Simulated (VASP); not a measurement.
# TiRh (Pm-3m) in VASP: further runs

Runs on TiRh. Level: r2SCAN. Tasks: single point.

Program: VASP 6.6.1. These are calculated values, not measurements. Logs are shortened: lines on timing, memory, paths and dates and some standing lists are left out, and cuts for length are marked.

### Step 1. The cell of the first run

The structure is cubic, space group Pm-3m (No. 221). The conventional cell has a = 3.115 Å, b = 3.115 Å, c = 3.115 Å, α = 90.00°, β = 90.00°, γ = 90.00°. Within 3.6 Å of Ti (site symmetry m-3m) lie 8 Rh at 2.70 Å and 6 Ti at 3.12 Å. Within 3.6 Å of Rh (site symmetry m-3m) lie 8 Ti at 2.70 Å and 6 Rh at 3.12 Å.

### Step 2. Single point, r2SCAN

Contents of POSCAR:

```
TiRh
1.0
    3.1152020000      0.0000000000      0.0000000000
    0.0000000000      3.1152020000      0.0000000000
    0.0000000000      0.0000000000      3.1152020000
Ti Rh
1 1
Direct
    0.5000000000      0.5000000000      0.5000000000
    0.0000000000      0.0000000000      0.0000000000
```

Contents of INCAR.step1:

```
PREC = Accurate ; ENCUT = 550
ISMEAR = -1 ; SIGMA = 0.05
LREAL = F ; LASPH = T
NELM = 120 ; NBANDS = 20
GGA = PE ; ALGO = Normal
EDIFF = 1E-5 ; LWAVE = T
LCHARG = F ; GGA_COMPAT = F
```

Contents of INCAR.step2:

```
PREC = Accurate ; ENCUT = 550
EDIFF = 1E-6 ; ISMEAR = -1
SIGMA = 0.05 ; LREAL = F
LASPH = T ; NELM = 120
ALGO = Normal ; ISIF = 2
LWAVE = F ; LCHARG = F
METAGGA = R2SCAN ; LMIXTAU = T
NBANDS = 20 ; ISTART = 1
GGA_COMPAT = F
```

Contents of KPOINTS:

```
regular mesh
0
Gamma
  12 12 12
```

Potentials or basis: VASP PAW PBE potentials, release 64 (Ti_sv, Rh_pv).

Run with:

```bash
cat potpaw_PBE.64/Ti_sv/POTCAR potpaw_PBE.64/Rh_pv/POTCAR > POTCAR
cp INCAR.step1 INCAR
mpirun -np 1 vasp_std > vasp.out
cp INCAR.step2 INCAR
mpirun -np 1 vasp_std > vasp.out
```

OUTCAR:

```text
PREC = Accurate
   ENCUT = 550
   EDIFF = 1E-6
   ISMEAR = -1
   LREAL = F
   LASPH = T
   NELM = 120
   ISIF = 2
   METAGGA = R2SCAN
   ISTART = 1

 ion  position               nearest neighbor table
   1  0.500  0.500  0.500-   2 2.70   2 2.70   2 2.70   2 2.70   2 2.70   2 2.70   2 2.70   2 2.70

   2  0.000  0.000  0.000-   1 2.70   1 2.70   1 2.70   1 2.70   1 2.70   1 2.70   1 2.70   1 2.70

  LATTYP: Found a simple cubic cell.
 ALAT       =     3.1152020000

  Lattice vectors:

 A1 = (   3.1152020000,   0.0000000000,   0.0000000000)
 A2 = (   0.0000000000,   3.1152020000,   0.0000000000)
 A3 = (   0.0000000000,   0.0000000000,   3.1152020000)

Analysis of symmetry for initial positions (statically):
=====================================================================
 Subroutine PRICEL returns:
 Original cell was already a primitive cell.

 Routine SETGRP: Setting up the symmetry group for a
 simple cubic supercell.

 Subroutine GETGRP returns: Found 48 space group operations
 (whereof 48 operations were pure point group operations)
 out of a pool of 48 trial point group operations.

The static configuration has the point symmetry O_h .

Analysis of symmetry for dynamics (positions and initial velocities):
=====================================================================
 Subroutine PRICEL returns:
 Original cell was already a primitive cell.

 Routine SETGRP: Setting up the symmetry group for a
 simple cubic supercell.

 Subroutine GETGRP returns: Found 48 space group operations
 (whereof 48 operations were pure point group operations)
 out of a pool of 48 trial point group operations.

The dynamic configuration has the point symmetry O_h .

 Subroutine INISYM returns: Found 48 space group operations
 (whereof 48 operations are pure point group operations),
 and found     1 'primitive' translations

----------------------------------------------------------------------------------------

                                     Primitive cell

  volume of cell :      30.2314

  direct lattice vectors                    reciprocal lattice vectors
     3.115202000  0.000000000  0.000000000     0.321006471  0.000000000  0.000000000
     0.000000000  3.115202000  0.000000000     0.000000000  0.321006471  0.000000000
     0.000000000  0.000000000  3.115202000     0.000000000  0.000000000  0.321006471

  length of vectors
     3.115202000  3.115202000  3.115202000     0.321006471  0.321006471  0.321006471

  position of ions in fractional coordinates (direct lattice)
     0.500000000  0.500000000  0.500000000
[... 77 lines left out ...]
   NELM   =    120;   NELMIN=  2; NELMDL=  0     # of ELM steps
   EDIFF  = 0.1E-05   stopping-criterion for ELM
   LREAL  =      F    real-space projection
   EDIFFG = 0.1E-04   stopping-criterion for IOM
   NSW    =      0    number of steps for IOM
   IBRION =     -1    ionic relax: 0-MD 1-quasi-New 2-CG
   NFREE  =      0    steps in history (QN), initial steepest desc. (CG)
   ISIF   =      2    stress and relaxation
   ISYM   =      2    0-nonsym 1-usesym 2-fastsym
   POTIM  = 0.5000    time-step for ionic-motion
   TEBEG  =    0.0;   TEEND  =   0.0 temperature during run
   PSTRESS=    0.0 pullay stress
   NELECT =      27.0000    total number of electrons
   NUPDOWN=      -1.0000    fix difference up-down
   EMIN   =  10.00;   EMAX   =-10.00  energy-range for DOS
   EFERMI =   0.00;   METHOD = LEGACY
   ISMEAR =    -1;   SIGMA  =   0.05  broadening in eV -4-tet -1-fermi 0-gaus
   EFERMI_NEDOS =   21; number of points for ismear=-14 and -15
   IALGO  =     38    algorithm
   IMIX   =      4    mixing-type and parameters
     AMIX     =   0.40;   BMIX     =  1.00
     AMIX_MAG =   1.60;   BMIX_MAG =  1.00
  volume/ion in A,a.u.               =      15.12       102.01
  Fermi-wavevector in a.u.,A,eV,Ry     =   1.576558  2.979262 33.817746  2.485534
  Thomas-Fermi vector in A             =   2.677373
   LORBIT       =      0    0 simple, 1 ext, 2 COOP (PROOUT), +10 PAW based schemes
   METAGGA = R2SCAN    functional components
   LHFCALC =     F    Hartree Fock is set to
   AEXX    =    0.0000 exact exchange contribution
   IVDW    =     0    specifies the selected vdW correction
   LEPSILON=     F    determine dielectric tensor
   LRPA    =     F    only Hartree local field effects (RPA)
 non-spin polarized calculation
  energy-cutoff  :      550.00
  volume of cell :       30.23
 maximum number of plane-waves:       912
 NGX is ok and might be reduce to    24
   NGX = 11   NGY = 11   NGZ = 11

 number of electron      27.0000005 magnetization

 Free energy of the ion-electron system (eV)
  ---------------------------------------------------
  ext. energy  EPLUGINS =         0.00000000
  ---------------------------------------------------
  free energy    TOTEN  =       -38.64928810 eV

  energy without entropy =      -38.62794018  energy(sigma->0) =      -38.63861414

 E-fermi :  10.7287     XC(G=0): -13.8837

 val. band max:       10.7272206457   @ k =   0.5000   0.1667   0.1667
 cond. band min:      10.7413769459   @ k =   0.5000   0.4167   0.2500
 fundamental gap:      0.0141563002
 Fermi energy:        10.7287136807

 k-point     1 :       0.0000    0.0000    0.0000
  band No.  band energies     occupation
      1     -49.3933      2.00000
      2     -37.5743      2.00000
      3     -37.5743      2.00000
      4     -37.5743      2.00000
      5     -24.4760      2.00000
      6     -24.4760      2.00000
[... 541 lines left out ...]
     19      14.1950      0.00000
     20      19.8263      0.00000

 [... further k-points ...]

------------------------ aborting loop because EDIFF is reached ----------------------------------------

  FORCE on cell =-STRESS in cart. coord.  units (eV):
  Direction    XX          YY          ZZ          XY          YZ          ZX
  --------------------------------------------------------------------------------------
  -------------------------------------------------------------------------------------
  Total       -0.7161882     -0.7161882     -0.7161882      0.0000000      0.0000000      0.0000000
  in kB      -37.9558840    -37.9558840    -37.9558840      0.0000000      0.0000000      0.0000000
  external PRESSURE =     -37.9558840 kB  Pullay stress =       0.0000000 kB

 VOLUME and BASIS-vectors are now :
 -----------------------------------------------------------------------------
  energy-cutoff  :      550.00
  volume of cell :       30.23
      direct lattice vectors                 reciprocal lattice vectors
     3.115202000  0.000000000  0.000000000     0.321006471  0.000000000  0.000000000
     0.000000000  3.115202000  0.000000000     0.000000000  0.321006471  0.000000000
     0.000000000  0.000000000  3.115202000     0.000000000  0.000000000  0.321006471

 POSITION                                       TOTAL-FORCE (eV/Angst)
 -----------------------------------------------------------------------------------
      1.55760      1.55760      1.55760         0.000000      0.000000      0.000000
      0.00000      0.00000      0.00000         0.000000      0.000000      0.000000
 -----------------------------------------------------------------------------------
    total drift:                                0.000000      0.000000     -0.000000

  FREE ENERGIE OF THE ION-ELECTRON SYSTEM (eV)
  ---------------------------------------------------
  free  energy   TOTEN  =       -38.6492880966 eV

  energy  without entropy=      -38.6279401801  energy(sigma->0) =      -38.63861414
```

OSZICAR.step1:

```text
N       E                     dE             d eps       ncg     rms          rms(c)
DAV:   1     0.309723645601E+03    0.30972E+03   -0.15493E+04  3360   0.166E+03
DAV:   2     0.104637990345E+01   -0.30868E+03   -0.29953E+03  3468   0.486E+02
DAV:   3    -0.180437840291E+02   -0.19090E+02   -0.18739E+02  5480   0.112E+02
DAV:   4    -0.187893285603E+02   -0.74554E+00   -0.74196E+00  4028   0.169E+01
DAV:   5    -0.188135183202E+02   -0.24190E-01   -0.24187E-01  4428   0.255E+00    0.119E+01
DAV:   6    -0.183117319208E+02    0.50179E+00   -0.18390E+01  3524   0.326E+01    0.142E+01
DAV:   7    -0.168255868561E+02    0.14861E+01   -0.16399E+01  3948   0.262E+01    0.416E+00
DAV:   8    -0.165389145671E+02    0.28667E+00   -0.99349E-01  3824   0.804E+00    0.112E+00
DAV:   9    -0.165513569553E+02   -0.12442E-01   -0.11019E-01  4512   0.208E+00    0.899E-01
DAV:  10    -0.165444278124E+02    0.69291E-02   -0.36577E-02  3812   0.152E+00    0.142E-01
DAV:  11    -0.165445422817E+02   -0.11447E-03   -0.45700E-04  3864   0.235E-01    0.133E-01
DAV:  12    -0.165443080231E+02    0.23426E-03   -0.90158E-04  3948   0.187E-01    0.165E-02
DAV:  13    -0.165443073287E+02    0.69440E-06   -0.13939E-05  2852   0.291E-02
   1 F= -.16544307E+02 E0= -.16532722E+02  d E =-.231703E-01
```

It took 1.9 min on 1 thread of Intel Xeon 8481C, shared host; peak memory 0.18 GiB.

What came out:

- Free energy: -38.6493 eV
- Pressure: -3.8 GPa
- Band gap on the k mesh: zero (an odd number of electrons rules out a gap without spin polarisation)

Caveat: the cell stands under tension; the PAW data sets were made with another functional, which shifts forces and pressure a little.

### Step 3. Single point, r2SCAN (11.34 Å³/atom)

This run uses another cell than the first one, of 11.34 Å³/atom.

Contents of POSCAR:

```
TiRh
1.0
    2.8303488525      0.0000000000      0.0000000000
    0.0000000000      2.8303488525      0.0000000000
    0.0000000000      0.0000000000      2.8303488525
Ti Rh
1 1
Direct
    0.5000000000      0.5000000000      0.5000000000
    0.0000000000      0.0000000000      0.0000000000
```

Contents of INCAR.step1:

```
SYSTEM = TiRh
PREC = Accurate
ENCUT = 550
ISMEAR = -1
SIGMA = 0.05
LREAL = .False.
LASPH = .True.
NELM = 120
NBANDS = 20
GGA = PE
ALGO = Normal
EDIFF = 1E-5
LWAVE = .True.
LCHARG = .False.
GGA_COMPAT = .False.
```

Contents of INCAR.step2:

```
SYSTEM = TiRh
PREC = Accurate
ENCUT = 550
EDIFF = 1E-6
ISMEAR = -1
SIGMA = 0.05
LREAL = .False.
LASPH = .True.
NELM = 120
ALGO = Normal
ISIF = 2
LWAVE = .False.
LCHARG = .False.
METAGGA = R2SCAN
LMIXTAU = .True.
NBANDS = 20
ISTART = 1
GGA_COMPAT = .False.
```

Contents of KPOINTS:

```
Automatic mesh
0
Gamma
  12 12 12
  0 0 0
```

Potentials or basis: VASP PAW PBE potentials, release 64 (Ti_sv, Rh_pv).

Run with:

```bash
cat potpaw_PBE.64/Ti_sv/POTCAR potpaw_PBE.64/Rh_pv/POTCAR > POTCAR
cp INCAR.step1 INCAR
mpirun -np 1 vasp_std > vasp.out
cp INCAR.step2 INCAR
mpirun -np 1 vasp_std > vasp.out
```

Run time: 2 min. Hardware: 1 thread of Intel Xeon (Emerald Rapids), shared host; peak memory 0.17 GiB.

Results (log left out):

```yaml
Free_energy: -36.9960 eV
Pressure: 95.9 GPa
Band_gap_on_the_k_mesh: zero (an odd number of electrons rules out a gap without spin polarisation)
```

Levels at points of the mesh, in eV from the Fermi level:
```tsv
k point	band 9	band 10	band 11	band 12	band 13	band 14	band 15	band 16	band 17	band 18
(0.00, 0.00, 0.00)	-8.13	-8.13	-3.61	-3.61	-3.61	1.00	1.00	3.59	3.59	3.59
(0.50, 0.00, 0.00)	-6.30	-4.40	-4.00	-4.00	-2.64	-2.28	0.17	0.17	1.26	1.98
(0.50, 0.50, 0.00)	-7.61	-5.64	-5.64	-1.16	0.06	1.22	1.22	1.61	3.37	4.03
(0.50, 0.50, 0.50)	-5.80	-5.80	-2.75	-2.75	-2.75	-1.05	-1.05	3.49	3.49	11.64
```

Caveat: the cell stands under pressure; the PAW data sets were made with another functional, which shifts forces and pressure a little.

### Step 4. Single point, r2SCAN (12.09 Å³/atom)

This run uses another cell than the first one, of 12.09 Å³/atom.

Contents of POSCAR:

```
TiRh
1.0
    2.8918973635      0.0000000000      0.0000000000
    0.0000000000      2.8918973635      0.0000000000
    0.0000000000      0.0000000000      2.8918973635
Ti Rh
1 1
Direct
    0.5000000000      0.5000000000      0.5000000000
    0.0000000000      0.0000000000      0.0000000000
```

Contents of INCAR.step1:

```
SYSTEM = TiRh
PREC = Accurate
ENCUT = 550
ISMEAR = -1
SIGMA = 0.05
LREAL = .FALSE.
LASPH = .TRUE.
NELM = 120
NBANDS = 20
GGA = PE
ALGO = Normal
EDIFF = 1E-5
LWAVE = .TRUE.
LCHARG = .FALSE.
GGA_COMPAT = .FALSE.
```

Contents of INCAR.step2:

```
SYSTEM = TiRh
PREC = Accurate
ENCUT = 550
EDIFF = 1E-6
ISMEAR = -1
SIGMA = 0.05
LREAL = .FALSE.
LASPH = .TRUE.
NELM = 120
ALGO = Normal
ISIF = 2
LWAVE = .FALSE.
LCHARG = .TRUE.
METAGGA = R2SCAN
LMIXTAU = .TRUE.
LELF = .TRUE.
LVHAR = .TRUE.
NBANDS = 20
ISTART = 1
GGA_COMPAT = .FALSE.
```

Contents of KPOINTS:

```
Automatic mesh
0
G
  12 12 12
  0 0 0
```

Run with:

```bash
cat potpaw_PBE.64/Ti_sv/POTCAR potpaw_PBE.64/Rh_pv/POTCAR > POTCAR
cp INCAR.step1 INCAR
mpirun -np 1 vasp_std > vasp.out
cp INCAR.step2 INCAR
mpirun -np 1 vasp_std > vasp.out
```

Wall time 1.9 min (1 thread of Intel Xeon 8481C, shared host); peak memory 0.18 GiB.

It converged, with:

```
Free energy            : -37.7429 eV
Pressure               : 63.7 GPa
Band gap on the k mesh : zero (an odd number of electrons rules out a gap without spin polarisation)
```

Levels at points of the mesh, in eV from the Fermi level:
```
           k point  band 11  band 12  band 13  band 14  band 15  band 16  band 17  band 18
(0.00, 0.00, 0.00)    -3.34    -3.34    -3.34     0.96     0.96     3.31     3.31     3.31
(0.50, 0.00, 0.00)    -3.72    -3.72    -2.45    -1.97     0.21     0.21     1.02     1.88
(0.50, 0.50, 0.00)    -5.18    -1.11     0.02     0.98     0.98     1.52     3.14     3.70
(0.50, 0.50, 0.50)    -2.56    -2.56    -2.56    -1.01    -1.01     3.25     3.25    10.82
```

Caveat: the cell stands under pressure; the PAW data sets were made with another functional, which shifts forces and pressure a little.

### Step 5. The runs side by side

```tsv
cell	gap on the mesh (eV)	pressure (GPa)
a = 3.115 Å, 2 atoms	none	-3.8
a = 2.830 Å, 2 atoms	none	95.9
a = 2.892 Å, 2 atoms	none	63.7
```

Alike in all rows: task single point; level r2SCAN; potentials or basis VASP PAW PBE potentials, release 64 (Ti_sv, Rh_pv); no spin polarisation; k mesh 12 × 12 × 12; cutoff (eV) 550; smearing fermi-dirac 0.05 eV.

Caveats: the PAW data sets were made with another functional, which shifts forces and pressure a little; the cell stands under pressure (at least some runs); the cell stands under tension (at least some runs).

Total energies depend on the potentials used, so only differences within one code and one set of settings carry meaning.
